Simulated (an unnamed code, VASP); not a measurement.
## MgCdS2: VASP beside the unnamed code

One calculation is typed for both programs; each brings its own data sets. How far apart do they land? The cell is taken from a series of runs on this material, whose earlier steps may have relaxed, scaled, displaced or heated it; both programs get it as it stands.

Method: plane waves, with VASP 6.6.1 beside it; PBEsol, in the unnamed code.

**1. The structure**

It takes space group P4/mmm (No. 123, tetragonal). The conventional cell has a = 3.808 Å, b = 3.808 Å, c = 5.386 Å, α = 90.00°, β = 90.00°, γ = 90.00°. Mg has 6 S at 2.69 Å nearest. Nearest to Cd lie 6 S at 2.69 Å. Nearest to S lie 4 Mg at 2.69 Å and 2 Cd at 2.69 Å. S has 4 Cd at 2.69 Å and 2 Mg at 2.69 Å nearest. Farther neighbours and most contacts between anions are not listed.

As a file:

```xyz
4
Lattice="3.8077 0.0000 0.0000 0.0000 3.8077 0.0000 0.0000 0.0000 5.3857" Properties=species:S:1:pos:R:3 pbc="T T T"
Mg    1.9038    1.9038    2.6929
Cd    0.0000    0.0000    0.0000
S     0.0000    0.0000    2.6929
S     1.9038    1.9038    0.0000
```

**2. VASP: relaxation of cell and atoms, PBEsol**

The relaxed volume is the usual yardstick between codes: in a stiff, nearly cubic crystal its relative difference is about their pressure difference at one cell divided by the bulk modulus.

Lines of VASP's logs that name or quote its potential files are left out.

Contents of INCAR:

```
ALGO     = Normal         # electronic algorithm
EDIFF    = 1E-6           # SCF threshold, eV
EDIFFG   = -0.005         # ionic threshold
ENCUT    = 600            # plane-wave cutoff, eV
GGA      = PS             # functional
IBRION   = 2              # ionic algorithm
ISIF     = 3              # what is computed and relaxed
ISMEAR   = 0              # smearing method
LASPH    = True           # aspherical terms in the spheres
LCHARG   = False          # write CHGCAR
LREAL    = False          # projectors in reciprocal space
LWAVE    = False          # write WAVECAR
NELM     = 60             # most SCF steps
NSW      = 100            # ionic steps
PREC     = Accurate       # precision mode
SIGMA    = 0.01           # smearing width, eV
```

Contents of POSCAR:

```
MgCdS2
1.0
    3.8076760000      0.0000000000      0.0000000000
    0.0000000000      3.8076760000      0.0000000000
    0.0000000000      0.0000000000      5.3857040000
Mg Cd S
1 1 2
Direct
    0.5000000000      0.5000000000      0.5000000000
    0.0000000000      0.0000000000      0.0000000000
    0.0000000000      0.0000000000      0.5000000000
    0.5000000000      0.5000000000      0.0000000000
```

Contents of KPOINTS:

```
k-points
0
Gamma
  10 10 8
```

The projector-augmented-wave data sets are Mg, Cd and S (PBE family, release 64).

Started as:

```sh
$ mpirun -np 1 vasp_std > vasp.out
```

Numbers of over 12 decimals in the logs are rounded to 6 here.

Output:

```text
[banner, memory and clock lines left out]
POSCAR found type information on POSCAR MgCdS
 POSCAR found :  3 types and       4 ions
|                                                                             |
|                                                                             |
|     You enforced a specific xc type in the INCAR file but a different       |
|     [... a line on the potential file left out ...]
|     I HOPE YOU KNOW WHAT YOU ARE DOING!                                     |
|                                                                             |

 LDA part: xc-table for (Slater+PW92), standard interpolation
 POSCAR, INCAR and KPOINTS ok, starting setup
 FFT: planning ... GRIDC
 FFT: planning ... GRID_SOFT
 FFT: planning ... GRID
 WAVECAR not read
 entering main loop
N       E                     dE             d eps       ncg     rms          rms(c)
DAV:   1     0.164555454865E+03    0.16456E+03   -0.13515E+04  3570   0.154E+03
DAV:   2    -0.646283674209E+01   -0.17102E+03   -0.16685E+03  4171   0.312E+02
DAV:   3    -0.164765304300E+02   -0.10014E+02   -0.98946E+01  4333   0.747E+01
DAV:   4    -0.165754795858E+02   -0.98949E-01   -0.98916E-01  4600   0.748E+00
DAV:   5    -0.165764576121E+02   -0.97803E-03   -0.97797E-03  4729   0.749E-01    0.873E+00
DAV:   6    -0.156653446426E+02    0.91111E+00   -0.23720E+00  4888   0.175E+01    0.730E+00
DAV:   7    -0.156055225285E+02    0.59822E-01   -0.60389E-01  4255   0.524E+00    0.373E+00
DAV:   8    -0.156000830642E+02    0.54395E-02   -0.67133E-02  4134   0.328E+00    0.456E-01
DAV:   9    -0.155985247094E+02    0.15584E-02   -0.14209E-02  4417   0.164E+00    0.130E-01
DAV:  10    -0.155983416010E+02    0.18311E-03   -0.12023E-03  4158   0.405E-01    0.669E-02
DAV:  11    -0.155983617248E+02   -0.20124E-04   -0.27060E-04  4242   0.158E-01    0.531E-02
DAV:  12    -0.155983478497E+02    0.13875E-04   -0.12168E-04  4131   0.103E-01    0.830E-03
DAV:  13    -0.155983472372E+02    0.61246E-06   -0.60557E-06  4235   0.184E-02
   1 F= -.15598347E+02 E0= -.15598347E+02  d E =-.155983E+02
       N       E                     dE             d eps       ncg     rms          rms(c)
DAV:   1    -0.161666733892E+02   -0.56833E+00   -0.11617E+01  4346   0.388E+01    0.530E+00
DAV:   2    -0.156766039685E+02    0.49007E+00   -0.13610E+00  4080   0.178E+01    0.187E+00
DAV:   3    -0.156282094265E+02    0.48395E-01   -0.21581E-01  4428   0.434E+00    0.149E+00
DAV:   4    -0.156255678964E+02    0.26415E-02   -0.10627E-02  3709   0.130E+00    0.502E-01
DAV:   5    -0.156242977585E+02    0.12701E-02   -0.36590E-03  4649   0.788E-01    0.276E-01
DAV:   6    -0.156243091299E+02   -0.11371E-04   -0.47584E-04  3896   0.214E-01    0.337E-02
DAV:   7    -0.156243041909E+02    0.49390E-05   -0.17797E-05  4661   0.559E-02    0.170E-02
DAV:   8    -0.156243031396E+02    0.10513E-05   -0.29971E-06  3542   0.139E-02    0.214E-03
DAV:   9    -0.156243030401E+02    0.99479E-07   -0.27170E-07  1991   0.664E-03
   2 F= -.15624303E+02 E0= -.15624303E+02  d E =-.259558E-01
       N       E                     dE             d eps       ncg     rms          rms(c)
DAV:   1    -0.156606012940E+02   -0.36298E-01   -0.72643E-01  4308   0.101E+01    0.138E+00
DAV:   2    -0.156315339280E+02    0.29067E-01   -0.76283E-02  4147   0.389E+00    0.531E-01
DAV:   3    -0.156282240025E+02    0.33099E-02   -0.10606E-02  4487   0.105E+00    0.432E-01
DAV:   4    -0.156278538857E+02    0.37012E-03   -0.58861E-04  3722   0.234E-01    0.100E-01
DAV:   5    -0.156277731929E+02    0.80693E-04   -0.26694E-04  4703   0.222E-01    0.325E-02
DAV:   6    -0.156277724803E+02    0.71263E-06   -0.24876E-05  3732   0.535E-02    0.118E-02
DAV:   7    -0.156277723477E+02    0.13261E-06   -0.56299E-07  2028   0.899E-03
   3 F= -.15627772E+02 E0= -.15627772E+02  d E =-.294251E-01
[... lines that VASP prints between these steps are left out, but for these:]
 reached required accuracy - stopping structural energy minimisation
```

OUTCAR, selected parts (step 2):

```text
 ion  position               nearest neighbor table
   1  0.500  0.500  0.500-   3 2.69   3 2.69   3 2.69   3 2.69   4 2.69   4 2.69
   2  0.000  0.000  0.000-   4 2.69   4 2.69   4 2.69   4 2.69   3 2.69   3 2.69
   3  0.000  0.000  0.500-   1 2.69   1 2.69   1 2.69   1 2.69   2 2.69   2 2.69
   4  0.500  0.500  0.000-   2 2.69   2 2.69   2 2.69   2 2.69   1 2.69   1 2.69

----------------------------------------------------------------------------------------

  volume of cell :      78.0841

  direct lattice vectors                    reciprocal lattice vectors
     3.807676000  0.000000000  0.000000000     0.262627387  0.000000000  0.000000000
     0.000000000  3.807676000  0.000000000     0.000000000  0.262627387  0.000000000
     0.000000000  0.000000000  5.385704000     0.000000000  0.000000000  0.185676747

 Following reciprocal coordinates:
            Coordinates               Weight
  0.000000  0.000000  0.000000      1.000000
  0.100000  0.000000  0.000000      4.000000
  0.200000  0.000000  0.000000      4.000000
  0.300000  0.000000  0.000000      4.000000
  0.400000  0.000000  0.000000      4.000000
  0.500000  0.000000  0.000000      2.000000
  0.100000  0.100000  0.000000      4.000000
  0.200000  0.100000  0.000000      8.000000
  0.300000  0.100000  0.000000      8.000000
  0.400000  0.100000  0.000000      8.000000
  0.500000  0.100000  0.000000      4.000000
  0.200000  0.200000  0.000000      4.000000
  0.300000  0.200000  0.000000      8.000000
  0.400000  0.200000  0.000000      8.000000
  0.500000  0.200000  0.000000      4.000000
  0.300000  0.300000  0.000000      4.000000
  0.400000  0.300000  0.000000      8.000000
  0.500000  0.300000  0.000000      4.000000
  0.400000  0.400000  0.000000      4.000000
  0.500000  0.400000  0.000000      4.000000
  0.500000  0.500000  0.000000      1.000000
[...]
8      -0.1597      2.00000
      9       0.0731      2.00000
     10       0.5841      2.00000
     11       1.0260      2.00000
     12       2.0861      2.00000
     13       2.3067      2.00000
     14       7.2755      0.00000
     15       7.9648      0.00000
     16       9.6310      0.00000
     17      10.2667      0.00000

 k-point    14 :       0.4000    0.2000    0.0000
  band No.  band energies     occupation
      1      -8.5410      2.00000
      2      -8.1643      2.00000
      3      -4.2546      2.00000
      4      -4.0724      2.00000
      5      -4.0213      2.00000
      6      -3.9339      2.00000
      7      -3.6506      2.00000
      8      -0.4925      2.00000
      9      -0.0301      2.00000
     10       0.5309      2.00000
     11       1.4291      2.00000
     12       1.6718      2.00000
     13       2.3327      2.00000
     14       6.8222      0.00000
     15       7.8585      0.00000
     16       9.5557      0.00000
     17      10.2334      0.00000

 k-point    15 :       0.5000    0.2000    0.0000
  band No.  band energies     occupation
      1      -8.3303      2.00000
      2      -8.2952      2.00000
      3      -4.1750      2.00000
      4      -4.0876      2.00000
      5      -4.0738      2.00000
      6      -3.9302      2.00000
      7      -3.6997      2.00000
      8      -0.4971      2.00000
      9      -0.3599      2.00000
     10       0.8758      2.00000
     11       1.3397      2.00000
     12       1.6396      2.00000
     13       2.3123      2.00000
     14       6.6167      0.00000
     15       7.7338      0.00000
     16       9.7453      0.00000
     17       9.8867      0.00000

 k-point    16 :       0.3000    0.3000    0.0000
  band No.  band energies     occupation
      1      -8.6297      2.00000
      2      -8.1118      2.00000
      3      -4.2032      2.00000
      4      -4.0235      2.00000
      5      -3.9773      2.00000
      6      -3.9435      2.00000
      7      -3.4949      2.00000
      8      -0.2875      2.00000
      9       0.3031      2.00000
     10       0.3925      2.00000
     11       0.7476      2.00000
     12       1.8884      2.00000
     13       1.9103      2.00000
     14       6.3354      0.00000
     15       7.5243      0.00000
     16       9.1602      0.00000
     17      10.2668      0.00000

 [... further k-points ...]

------------------------ aborting loop because EDIFF is reached ----------------------------------------

  FORCE on cell =-STRESS in cart. coord.  units (eV):
  Direction    XX          YY          ZZ          XY          YZ          ZX
  --------------------------------------------------------------------------------------
  augment    -2.71712    -2.71712    -2.72557     0.00000     0.00000     0.00000
  -------------------------------------------------------------------------------------
  Total       -0.0049017     -0.0049017      0.0151747      0.0000000      0.0000000     -0.0000000
  in kB       -0.1046584     -0.1046584      0.3240011      0.0000000      0.0000000     -0.0000000
  external PRESSURE =       0.0382281 kB  Pullay stress =       0.0000000 kB

 VOLUME and BASIS-vectors are now :
 -----------------------------------------------------------------------------
  energy-cutoff  :      600.00
  volume of cell :       75.04
      direct lattice vectors                 reciprocal lattice vectors
     3.757179057  0.000000000  0.000000000     0.266157131  0.000000000  0.000000000
     0.000000000  3.757179057  0.000000000     0.000000000  0.266157131  0.000000000
    -0.000000000  0.000000000  5.315685312     0.000000000  0.000000000  0.188122498

 POSITION                                       TOTAL-FORCE (eV/Angst)
 -----------------------------------------------------------------------------------
      1.87859      1.87859      2.65784         0.000000      0.000000      0.000000
      0.00000      0.00000      0.00000         0.000000      0.000000      0.000000
     -0.00000      0.00000      2.65784         0.000000      0.000000      0.000000
      1.87859      1.87859      0.00000        -0.000000      0.000000      0.000000
 -----------------------------------------------------------------------------------
    total drift:                                0.000000      0.000000      0.000000

  FREE ENERGIE OF THE ION-ELECTRON SYSTEM (eV)
  ---------------------------------------------------
  free  energy   TOTEN  =       -15.6277723477 eV

  energy  without entropy=      -15.6277723477  energy(sigma->0) =      -15.62777235

 reached required accuracy - stopping structural energy minimisation

[... 8 further parts left out ...]
```

(Part 1 of 2 ends here.)

[Lines on the potential files, build, host, timing and source positions are cut from VASP's logs without a mark.]

[Logs are printed without paths, hosts, clocks, repeated set-up lines and the standing remarks that a program may print on its own settings, such as how far it seeks lower states.]

[Hosts, paths, dates, database ids (printed as entryN), source tags and the programs' standing remarks are cut or masked in the printed files.]

[VASP runs that did not converge can be left out without a line of their own.]
